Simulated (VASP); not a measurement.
# AsRu under strain

Aim: follow the pressure of AsRu through compression, expansion and shear. All runs use PBEsol. Left out of this account: 1 further run (fields: a reference on another mesh). The start is a computed cell from the Materials Project.

Calculated with VASP 6.6.1; PBEsol; plane waves and PAW (As, Ru_pv).

Report form: the programs' logs are mostly left out.

## Step 1: Starting point

Symmetry: Pnma, No. 62, orthorhombic system. Conventional cell: a = 5.732 Å, b = 3.343 Å, c = 6.369 Å, α = 90.00°, β = 90.00°, γ = 90.00°. Nearest to As lie 6 Ru at 2.44 to 2.60 Å. Nearest to Ru lie 6 As at 2.44 to 2.60 Å. Farther neighbours are not listed.

Coordinates:

```cif
data_structure
_symmetry_space_group_name_H-M 'P 1'
_symmetry_Int_Tables_number 1
_cell_length_a 5.7315
_cell_length_b 3.3428
_cell_length_c 6.3687
_cell_angle_alpha 90.000
_cell_angle_beta 90.000
_cell_angle_gamma 90.000
_cell_volume 122.02
loop_
_atom_site_label
_atom_site_type_symbol
_atom_site_fract_x
_atom_site_fract_y
_atom_site_fract_z
_atom_site_occupancy
As1 As 0.69622 0.25000 0.06990 1
As2 As 0.30378 0.75000 0.93010 1
As3 As 0.19622 0.25000 0.43010 1
As4 As 0.80378 0.75000 0.56990 1
Ru5 Ru 0.49457 0.25000 0.70446 1
Ru6 Ru 0.50543 0.75000 0.29554 1
Ru7 Ru 0.99457 0.25000 0.79554 1
Ru8 Ru 0.00543 0.75000 0.20446 1
```

## Step 2: Bands, cell as listed

The mesh alone shows little of the dispersion and can miss band extrema, so KPOINTS_OPT adds a path through the symmetry points after the self-consistent cycle. PBEsol restores the gradient expansion of exchange and is tuned for the cells of solids.

INCAR

```
SYSTEM = AsRu
PREC = Accurate
ENCUT = 400
EDIFF = 1E-06
NELM = 100
ISMEAR = -1
SIGMA = 0.05
LREAL = .FALSE.
ALGO = Normal
GGA = PS
NBANDS = 59
LASPH = .TRUE.
LORBIT = 11
LWAVE = .FALSE.
LCHARG = .FALSE.
KPAR = 8
```

POSCAR

```
AsRu
1.0
    5.7315034000      0.0000000000      0.0000000000
    0.0000000000      3.3427781800      0.0000000000
    0.0000000000      0.0000000000      6.3686909200
As Ru
4 4
Direct
    0.6962201500      0.2500000000      0.0699048100
    0.3037798500      0.7500000000      0.9300951900
    0.1962201500      0.2500000000      0.4300951900
    0.8037798500      0.7500000000      0.5699048100
    0.4945708900      0.2500000000      0.7044635600
    0.5054291100      0.7500000000      0.2955364400
    0.9945708900      0.2500000000      0.7955364400
    0.0054291100      0.7500000000      0.2044635600
```

KPOINTS

```
Automatic mesh
0
Gamma
5 9 5
0 0 0
```

KPOINTS_OPT

```
Line mode
12
Line-mode
Reciprocal
  0.00000000   0.00000000   0.00000000 GAMMA
  0.00000000  -0.50000000   0.00000000 X

  0.00000000  -0.50000000   0.00000000 X
 -0.50000000  -0.50000000   0.00000000 S

 -0.50000000  -0.50000000   0.00000000 S
 -0.50000000   0.00000000   0.00000000 Y

 -0.50000000   0.00000000   0.00000000 Y
  0.00000000   0.00000000   0.00000000 GAMMA

  0.00000000   0.00000000   0.00000000 GAMMA
  0.00000000   0.00000000  -0.50000000 Z

  0.00000000   0.00000000  -0.50000000 Z
  0.00000000  -0.50000000  -0.50000000 U

  0.00000000  -0.50000000  -0.50000000 U
 -0.50000000  -0.50000000  -0.50000000 R

 -0.50000000  -0.50000000  -0.50000000 R
 -0.50000000   0.00000000  -0.50000000 T

 -0.50000000   0.00000000  -0.50000000 T
  0.00000000   0.00000000  -0.50000000 Z

 -0.50000000   0.00000000   0.00000000 Y
 -0.50000000   0.00000000  -0.50000000 T

  0.00000000  -0.50000000  -0.50000000 U
  0.00000000  -0.50000000   0.00000000 X

 -0.50000000  -0.50000000   0.00000000 S
 -0.50000000  -0.50000000  -0.50000000 R
```

PAW data sets: As and Ru_pv (PBE family, release 64).

On the command line:

```console
$ mpirun -np 8 vasp_std
```

Run time: 2.2 min. Hardware: 8 MPI ranks of AMD EPYC 7R13 (Zen 3), shared host; peak memory 3.2 GiB; 17 min of CPU time.

Spin-orbit coupling is off here; it would split degenerate levels. The PAW data sets were made with PBE, which is usual practice but a small mismatch for other functionals. At this level the cell is under a tension of 4.1 GPa, so at these settings it is away from equilibrium.

Numbers from this step:

```yaml
scf_cycles: 14
electrons: 76
bands: 59
irreducible_k_points: 45
symmetry_operations: 8
free_energy_toten: -63.2903 eV
energy_at_zero_smearing: -63.2660 eV
fermi_energy: 9.724 eV
pressure: -4.128 GPa
metallic: yes
```

The electronic bands at the labelled points (eV, zero at the Fermi level; # counts the bands kept):

```csv
point,#19,#20,#21,#22,#23,#24,#25,#26
Γ,-0.89,-0.84,-0.68,-0.40,-0.30,0.77,1.24,2.20
0.45 of the way,-0.92,-0.92,-0.44,-0.26,-0.12,1.04,1.63,1.87
X,-0.82,-0.82,-0.11,-0.11,0.17,0.17,1.41,1.41
0.55 of the way,-0.44,-0.44,-0.08,-0.08,0.06,0.06,1.38,1.38
S,-0.43,-0.43,0.01,0.01,0.01,0.01,1.50,1.50
0.45 of the way,-0.82,-0.82,-0.09,-0.09,0.53,0.53,1.37,1.37
Y,-0.76,-0.76,-0.64,-0.64,0.42,0.42,2.32,2.32
0.45 of the way,-1.09,-0.77,-0.53,-0.32,0.59,0.78,0.82,2.36
Γ,-0.89,-0.84,-0.68,-0.40,-0.30,0.77,1.24,2.20
0.45 of the way,-1.35,-0.80,-0.62,-0.47,0.47,0.78,1.47,2.00
Z,-1.16,-1.16,-0.60,-0.60,1.40,1.40,1.80,1.80
0.55 of the way,-0.93,-0.93,-0.49,-0.49,0.75,0.75,1.52,1.52
U,-0.89,-0.89,-0.03,-0.03,0.00,0.00,1.27,1.27
0.55 of the way,-0.78,-0.78,-0.03,-0.03,0.02,0.02,1.58,1.58
R,-0.85,-0.85,-0.01,-0.01,-0.01,-0.01,2.44,2.44
0.55 of the way,-1.01,-1.01,-0.15,-0.15,0.96,0.96,1.14,1.14
T,-1.07,-1.07,-0.39,-0.39,1.32,1.32,1.39,1.39
0.45 of the way,-0.81,-0.81,-0.60,-0.60,1.10,1.10,1.86,1.86
Z,-1.16,-1.16,-0.60,-0.60,1.40,1.40,1.80,1.80
jump to Y,-0.76,-0.76,-0.64,-0.64,0.42,0.42,2.32,2.32
0.45 of the way,-0.84,-0.84,-0.63,-0.63,0.68,0.68,2.08,2.08
T,-1.07,-1.07,-0.39,-0.39,1.32,1.32,1.39,1.39
jump to U,-0.89,-0.89,-0.03,-0.03,0.00,0.00,1.27,1.27
0.45 of the way,-0.91,-0.91,-0.08,-0.08,0.08,0.08,1.20,1.20
X,-0.82,-0.82,-0.11,-0.11,0.17,0.17,1.41,1.41
jump to S,-0.43,-0.43,0.01,0.01,0.01,0.01,1.50,1.50
```

Of the projections kept (As, Ru), the largest for each band there; the rest of the weight can lie on other orbitals:

| point | #19 | #20 | #21 | #22 | #23 | #24 | #25 | #26 |
| --- | --- | --- | --- | --- | --- | --- | --- | --- |
| Γ | Ru 0.91 | Ru 0.98 | As 0.53 | Ru 0.96 | Ru 0.93 | Ru 0.91 | Ru 0.57 | Ru 0.78 |
| X | Ru 0.89 | Ru 0.89 | Ru 0.96 | Ru 0.96 | Ru 0.98 | Ru 0.98 | Ru 0.92 | Ru 0.92 |
| S | Ru 0.91 | Ru 0.91 | Ru 0.96 | Ru 0.96 | Ru 0.96 | Ru 0.96 | Ru 0.78 | Ru 0.78 |
| Y | Ru 0.93 | Ru 0.93 | Ru 0.98 | Ru 0.98 | Ru 0.66 | Ru 0.66 | Ru 0.55 | Ru 0.55 |
| Γ | Ru 0.91 | Ru 0.98 | As 0.53 | Ru 0.96 | Ru 0.93 | Ru 0.91 | Ru 0.57 | Ru 0.78 |
| Z | Ru 0.90 | Ru 0.90 | Ru 0.99 | Ru 0.99 | Ru 0.85 | Ru 0.85 | Ru 0.61 | Ru 0.61 |

Force by atom:

```
atom  x (eV/Å)  y (eV/Å)  z (eV/Å)   size
 As1     0.044     0.000    -0.024  0.050
 As2    -0.044     0.000     0.024  0.050
 As3     0.044     0.000     0.024  0.050
 As4    -0.044     0.000    -0.024  0.050
 Ru5     0.103     0.000    -0.104  0.147
 Ru6    -0.103     0.000     0.104  0.147
 Ru7     0.103     0.000     0.104  0.147
 Ru8    -0.103     0.000    -0.104  0.147
```

There is no gap at this level.

## Step 3: Bands, volume times 1.04

The cell is expanded evenly, with fractional positions held.

INCAR is that of step 2.

POSCAR: that of step 2 with these lines changed.

```diff
@@ -2,5 +2,5 @@
 1.0
-    5.7315034000      0.0000000000      0.0000000000
-    0.0000000000      3.3427781800      0.0000000000
-    0.0000000000      0.0000000000      6.3686909200
+    5.8069265677      0.0000000000      0.0000000000
+    0.0000000000      3.3867671480      0.0000000000
+    0.0000000000      0.0000000000      6.4524990956
 As Ru
```

KPOINTS is that of step 2.

KPOINTS_OPT is that of step 2.

On the command line:

```console
$ mpirun -np 8 vasp_std
```

Elapsed: 2.3 min, on 8 MPI ranks; peak memory 3.3 GiB; 18 min of CPU time.

This step gave:

```yaml
free_energy_toten: -63.0655 eV
energy_at_zero_smearing: -63.0397 eV
fermi_energy: 9.143 eV
pressure: -11.24 GPa
```

Electronic bands along the path, in eV, zero at the Fermi level; # counts the bands kept:

| point | #19 | #20 | #21 | #22 | #23 | #24 | #25 | #26 |
| --- | --- | --- | --- | --- | --- | --- | --- | --- |
| Γ | -0.83 | -0.77 | -0.63 | -0.37 | -0.28 | 0.74 | 1.09 | 2.10 |
| 0.45 of the way | -0.86 | -0.85 | -0.42 | -0.24 | -0.11 | 0.99 | 1.52 | 1.78 |
| X | -0.75 | -0.75 | -0.10 | -0.10 | 0.17 | 0.17 | 1.32 | 1.32 |
| 0.55 of the way | -0.41 | -0.41 | -0.07 | -0.07 | 0.06 | 0.06 | 1.28 | 1.28 |
| S | -0.40 | -0.40 | 0.01 | 0.01 | 0.01 | 0.01 | 1.39 | 1.39 |
| 0.45 of the way | -0.77 | -0.77 | -0.09 | -0.09 | 0.48 | 0.48 | 1.26 | 1.26 |
| Y | -0.72 | -0.72 | -0.59 | -0.59 | 0.36 | 0.36 | 2.24 | 2.24 |
| 0.45 of the way | -1.01 | -0.71 | -0.49 | -0.29 | 0.55 | 0.72 | 0.77 | 2.20 |
| Γ | -0.83 | -0.77 | -0.63 | -0.37 | -0.28 | 0.74 | 1.09 | 2.10 |
| 0.55 of the way | -1.30 | -0.71 | -0.67 | -0.45 | 0.69 | 0.76 | 1.39 | 1.81 |
| Z | -1.08 | -1.08 | -0.56 | -0.56 | 1.31 | 1.31 | 1.67 | 1.67 |
| 0.55 of the way | -0.87 | -0.87 | -0.45 | -0.45 | 0.70 | 0.70 | 1.42 | 1.42 |
| U | -0.83 | -0.83 | -0.03 | -0.03 | 0.01 | 0.01 | 1.22 | 1.22 |
| 0.55 of the way | -0.72 | -0.72 | -0.02 | -0.02 | 0.02 | 0.02 | 1.52 | 1.52 |
| R | -0.79 | -0.79 | -0.01 | -0.01 | -0.01 | -0.01 | 2.34 | 2.34 |
| 0.45 of the way | -0.82 | -0.82 | -0.17 | -0.17 | 0.58 | 0.58 | 1.13 | 1.13 |
| T | -0.99 | -0.99 | -0.38 | -0.38 | 1.25 | 1.25 | 1.26 | 1.26 |
| 0.45 of the way | -0.75 | -0.75 | -0.56 | -0.56 | 1.00 | 1.00 | 1.75 | 1.75 |
| Z | -1.08 | -1.08 | -0.56 | -0.56 | 1.31 | 1.31 | 1.67 | 1.67 |
| jump to Y | -0.72 | -0.72 | -0.59 | -0.59 | 0.36 | 0.36 | 2.24 | 2.24 |
| 0.45 of the way | -0.77 | -0.77 | -0.59 | -0.59 | 0.60 | 0.60 | 1.96 | 1.96 |
| T | -0.99 | -0.99 | -0.38 | -0.38 | 1.25 | 1.25 | 1.26 | 1.26 |
| jump to U | -0.83 | -0.83 | -0.03 | -0.03 | 0.01 | 0.01 | 1.22 | 1.22 |
| 0.45 of the way | -0.85 | -0.85 | -0.07 | -0.07 | 0.08 | 0.08 | 1.11 | 1.11 |
| X | -0.75 | -0.75 | -0.10 | -0.10 | 0.17 | 0.17 | 1.32 | 1.32 |
| jump to S | -0.40 | -0.40 | 0.01 | 0.01 | 0.01 | 0.01 | 1.39 | 1.39 |

Of the projections kept (As, Ru), the largest for each band there; the rest of the weight can lie on other orbitals:

| point | #19 | #20 | #21 | #22 | #23 | #24 | #25 | #26 |
| --- | --- | --- | --- | --- | --- | --- | --- | --- |
| Γ | Ru 0.91 | Ru 0.98 | As 0.53 | Ru 0.96 | Ru 0.93 | Ru 0.91 | Ru 0.60 | Ru 0.79 |
| X | Ru 0.89 | Ru 0.89 | Ru 0.97 | Ru 0.97 | Ru 0.98 | Ru 0.98 | Ru 0.92 | Ru 0.92 |
| S | Ru 0.92 | Ru 0.92 | Ru 0.96 | Ru 0.96 | Ru 0.96 | Ru 0.96 | Ru 0.79 | Ru 0.79 |
| Y | Ru 0.93 | Ru 0.93 | Ru 0.99 | Ru 0.99 | Ru 0.68 | Ru 0.68 | Ru 0.55 | Ru 0.55 |
| Γ | Ru 0.91 | Ru 0.98 | As 0.53 | Ru 0.96 | Ru 0.93 | Ru 0.91 | Ru 0.60 | Ru 0.79 |
| Z | Ru 0.90 | Ru 0.90 | Ru 0.99 | Ru 0.99 | Ru 0.84 | Ru 0.84 | Ru 0.63 | Ru 0.63 |

Force by atom:

```csv
atom,x (eV/Å),y (eV/Å),z (eV/Å),size
As1,0.125,0.000,0.033,0.130
As2,-0.125,0.000,-0.033,0.130
As3,0.125,0.000,-0.033,0.130
As4,-0.125,0.000,0.033,0.130
Ru5,-0.001,0.000,-0.015,0.015
Ru6,0.001,0.000,0.015,0.015
Ru7,-0.001,0.000,0.015,0.015
Ru8,0.001,0.000,-0.015,0.015
```

 The pressure is -11.24 GPa.

Between step 2 and this run (cell volume +4.0 %) the value for the pressure moves from -4.13 GPa to -11.2 GPa.

## Step 4: Bands, volume times 1.08

INCAR is that of step 3.

POSCAR: that of step 3 with these lines changed.

```diff
@@ -2,5 +2,5 @@
 1.0
-    5.8069265677      0.0000000000      0.0000000000
-    0.0000000000      3.3867671480      0.0000000000
-    0.0000000000      0.0000000000      6.4524990956
+    5.8804397714      0.0000000000      0.0000000000
+    0.0000000000      3.4296421697      0.0000000000
+    0.0000000000      0.0000000000      6.5341849710
 As Ru
```

KPOINTS is that of step 3.

KPOINTS_OPT is that of step 3.

On the command line:

```console
$ mpirun -np 8 vasp_std
```

Elapsed: 2.6 min, on 8 MPI ranks; peak memory 3.4 GiB.

Numbers from this step:

* free energy (TOTEN): -62.6481 eV
* energy at zero smearing: -62.6207 eV
* Fermi energy: 8.603 eV
* pressure: -16.80 GPa

The electronic bands at the labelled points (eV, zero at the Fermi level; # counts the bands kept):

```csv
point,#19,#20,#21,#22,#23,#24,#25,#26
Γ,-0.77,-0.72,-0.59,-0.34,-0.26,0.71,0.95,2.02
0.55 of the way,-0.90,-0.81,-0.38,-0.21,0.00,0.97,1.48,1.58
X,-0.69,-0.69,-0.10,-0.10,0.16,0.16,1.23,1.23
0.55 of the way,-0.38,-0.38,-0.06,-0.06,0.06,0.06,1.19,1.19
S,-0.38,-0.38,0.01,0.01,0.01,0.01,1.30,1.30
0.55 of the way,-0.68,-0.68,-0.21,-0.21,0.41,0.41,1.20,1.20
Y,-0.67,-0.67,-0.55,-0.55,0.30,0.30,2.17,2.17
0.55 of the way,-0.89,-0.67,-0.43,-0.24,0.48,0.56,0.73,2.07
Γ,-0.77,-0.72,-0.59,-0.34,-0.26,0.71,0.95,2.02
0.45 of the way,-1.20,-0.69,-0.54,-0.40,0.45,0.65,1.21,1.79
Z,-1.01,-1.01,-0.52,-0.52,1.23,1.23,1.55,1.55
0.55 of the way,-0.82,-0.82,-0.41,-0.41,0.66,0.66,1.33,1.33
U,-0.77,-0.77,-0.02,-0.02,0.01,0.01,1.17,1.17
0.45 of the way,-0.68,-0.68,-0.02,-0.02,0.02,0.02,1.37,1.37
R,-0.73,-0.73,-0.01,-0.01,-0.01,-0.01,2.25,2.25
0.45 of the way,-0.76,-0.76,-0.16,-0.16,0.53,0.53,1.04,1.04
T,-0.91,-0.91,-0.36,-0.36,1.14,1.14,1.19,1.19
0.45 of the way,-0.69,-0.69,-0.53,-0.53,0.91,0.91,1.64,1.64
Z,-1.01,-1.01,-0.52,-0.52,1.23,1.23,1.55,1.55
jump to Y,-0.67,-0.67,-0.55,-0.55,0.30,0.30,2.17,2.17
0.45 of the way,-0.71,-0.71,-0.56,-0.56,0.53,0.53,1.85,1.85
T,-0.91,-0.91,-0.36,-0.36,1.14,1.14,1.19,1.19
jump to U,-0.77,-0.77,-0.02,-0.02,0.01,0.01,1.17,1.17
0.55 of the way,-0.78,-0.78,-0.07,-0.07,0.10,0.10,1.04,1.04
X,-0.69,-0.69,-0.10,-0.10,0.16,0.16,1.23,1.23
jump to S,-0.38,-0.38,0.01,0.01,0.01,0.01,1.30,1.30
```

Of the projections kept (As, Ru), the largest for each band there; the rest of the weight can lie on other orbitals:

```
point      #19      #20      #21      #22      #23      #24      #25      #26
    Γ  Ru 0.91  Ru 0.98  As 0.52  Ru 0.96  Ru 0.94  Ru 0.92  Ru 0.63  Ru 0.80
    X  Ru 0.90  Ru 0.90  Ru 0.97  Ru 0.97  Ru 0.98  Ru 0.98  Ru 0.93  Ru 0.93
    S  Ru 0.92  Ru 0.92  Ru 0.96  Ru 0.96  Ru 0.96  Ru 0.96  Ru 0.80  Ru 0.80
    Y  Ru 0.93  Ru 0.93  Ru 0.99  Ru 0.99  Ru 0.69  Ru 0.69  Ru 0.55  Ru 0.55
    Γ  Ru 0.91  Ru 0.98  As 0.52  Ru 0.96  Ru 0.94  Ru 0.92  Ru 0.63  Ru 0.80
    Z  Ru 0.91  Ru 0.91  Ru 0.99  Ru 0.99  Ru 0.84  Ru 0.84  Ru 0.66  Ru 0.66
```

Force by atom:

```csv
atom,x (eV/Å),y (eV/Å),z (eV/Å),size
As1,0.194,0.000,0.082,0.211
As2,-0.194,0.000,-0.082,0.211
As3,0.194,0.000,-0.082,0.211
As4,-0.194,0.000,0.082,0.211
Ru5,-0.089,0.000,0.061,0.108
Ru6,0.089,0.000,-0.061,0.108
Ru7,-0.089,0.000,-0.061,0.108
Ru8,0.089,0.000,0.061,0.108
```

 The pressure is -16.80 GPa.

For the pressure, step 2 gave -4.13 GPa; this run, with cell volume +8.0 %, gives -16.8 GPa.

## Step 5: Bands, sheared, principal strains -2.5, +0.8, +1.7 %

The cell is sheared at fixed volume, which lowers its symmetry.

INCAR is that of step 4.

POSCAR: that of step 4 with these lines changed.

```diff
@@ -2,5 +2,5 @@
 1.0
-    5.8804397714      0.0000000000      0.0000000000
-    0.0000000000      3.4296421697      0.0000000000
-    0.0000000000      0.0000000000      6.5341849710
+    5.7991980000      0.0519390000      0.0373580000
+    0.0302920000      3.3398810000     -0.0500970000
+    0.0415110000     -0.0954460000      6.3020320000
 As Ru
```

KPOINTS is that of step 4.

KPOINTS_OPT

```
Line mode
12
Line-mode
Reciprocal
  0.00000000   0.00000000  -0.50000000 X
  0.00000000   0.00000000   0.00000000 GAMMA

  0.00000000   0.00000000   0.00000000 GAMMA
 -0.50000000   0.00000000   0.00000000 Y

 -0.50000000   0.00000000  -0.50000000 L
  0.00000000   0.00000000   0.00000000 GAMMA

  0.00000000   0.00000000   0.00000000 GAMMA
  0.50000000   0.50000000   0.00000000 Z

  0.50000000   0.50000000  -0.50000000 N
  0.00000000   0.00000000   0.00000000 GAMMA

  0.00000000   0.00000000   0.00000000 GAMMA
  0.00000000   0.50000000   0.00000000 M

  0.00000000   0.50000000  -0.50000000 R
  0.00000000   0.00000000   0.00000000 GAMMA
```

On the command line:

```console
$ mpirun -np 8 vasp_std
```

It took 3 min on 8 MPI ranks; peak memory 5.7 GiB; 23 min of CPU time.

The path and its labels are those of the sheared lattice, so a letter need not mean the same point as in the unstrained cell.

Numbers from this step:

```
SCF cycles              : 15
irreducible k-points    : 113
symmetry operations     : 2
free energy (TOTEN)     : -63.2031 eV
energy at zero smearing : -63.1785 eV
Fermi energy            : 9.730 eV
pressure                : -3.903 GPa
```

The electronic bands at the labelled points (eV, zero at the Fermi level; # counts the bands kept):

```
          point    #19    #20    #21    #22    #23   #24   #25   #26
              X  -1.21  -1.18  -0.66  -0.64   1.35  1.36  1.74  1.78
0.55 of the way  -1.32  -0.83  -0.65  -0.52   0.51  0.70  1.44  1.93
              Γ  -0.90  -0.80  -0.63  -0.47  -0.30  0.65  1.21  2.13
0.55 of the way  -1.09  -0.75  -0.55  -0.35   0.46  0.78  0.79  2.31
              Y  -0.81  -0.77  -0.64  -0.63   0.29  0.38  2.30  2.33
      jump to L  -1.10  -1.08  -0.43  -0.39   1.23  1.30  1.34  1.39
0.55 of the way  -1.03  -0.89  -0.62  -0.47   0.57  1.09  1.29  2.01
              Γ  -0.90  -0.80  -0.63  -0.47  -0.30  0.65  1.21  2.13
0.55 of the way  -1.27  -0.70  -0.19  -0.04   0.16  0.78  1.50  1.66
              Z  -0.46  -0.37  -0.03   0.00   0.03  0.04  1.45  1.56
      jump to N  -0.81  -0.81  -0.08  -0.03   0.02  0.03  2.36  2.36
0.45 of the way  -0.96  -0.78  -0.42  -0.21   0.40  0.97  1.05  1.52
              Γ  -0.90  -0.80  -0.63  -0.47  -0.30  0.65  1.21  2.13
0.45 of the way  -0.99  -0.92  -0.44  -0.26  -0.09  0.96  1.63  1.92
              M  -0.81  -0.77  -0.10  -0.10   0.16  0.16  1.40  1.41
      jump to R  -0.94  -0.92  -0.07  -0.03   0.00  0.04  1.25  1.29
0.45 of the way  -0.97  -0.91  -0.40  -0.24   0.05  1.06  1.08  1.89
              Γ  -0.90  -0.80  -0.63  -0.47  -0.30  0.65  1.21  2.13
```

Of the projections kept (As, Ru), the largest for each band there; the rest of the weight can lie on other orbitals:

| point | #19 | #20 | #21 | #22 | #23 | #24 | #25 | #26 |
| --- | --- | --- | --- | --- | --- | --- | --- | --- |
| X | Ru 0.89 | Ru 0.88 | Ru 0.99 | Ru 0.99 | Ru 0.86 | Ru 0.88 | Ru 0.59 | Ru 0.56 |
| Γ | Ru 0.90 | Ru 0.97 | Ru 0.52 | Ru 0.93 | Ru 0.93 | Ru 0.91 | Ru 0.56 | Ru 0.80 |
| Y | Ru 0.93 | Ru 0.95 | Ru 0.98 | Ru 0.97 | Ru 0.67 | Ru 0.69 | Ru 0.55 | Ru 0.55 |
| L | Ru 0.96 | Ru 0.96 | Ru 0.87 | Ru 0.86 | Ru 0.77 | Ru 0.77 | Ru 0.52 | Ru 0.53 |
| Γ | Ru 0.90 | Ru 0.97 | Ru 0.52 | Ru 0.93 | Ru 0.93 | Ru 0.91 | Ru 0.56 | Ru 0.80 |
| Z | Ru 0.91 | Ru 0.90 | Ru 0.96 | Ru 0.96 | Ru 0.96 | Ru 0.96 | Ru 0.80 | Ru 0.80 |

Force by atom:

```csv
atom,x (eV/Å),y (eV/Å),z (eV/Å),size
As1,0.002,-0.329,-0.062,0.335
As2,-0.002,0.329,0.062,0.335
As3,0.072,0.166,0.026,0.183
As4,-0.072,-0.166,-0.026,0.183
Ru5,0.125,-0.198,-0.223,0.323
Ru6,-0.125,0.198,0.223,0.323
Ru7,0.164,0.057,0.072,0.188
Ru8,-0.164,-0.057,-0.072,0.188
```

 The pressure is -3.90 GPa, and the symmetry operations fall from 8 to 2.

(Continued in part 2 of 2.)

[Lines on the potential files, build, host, timing and source positions are cut from VASP's logs without a mark.]

[Logs are printed without paths, hosts, clocks, repeated set-up lines and the standing remarks that a program may print on its own settings, such as how far it seeks lower states.]

[Hosts, paths, dates, database ids (printed as entryN), source tags and the programs' standing remarks are cut or masked in the printed files.]

[A measured line is paired with the nearest computed mode of its activity, which favours agreement.]

[In band tables of VASP the shares of atoms and orbitals are scaled to a sum of 1 inside the atoms' spheres.]
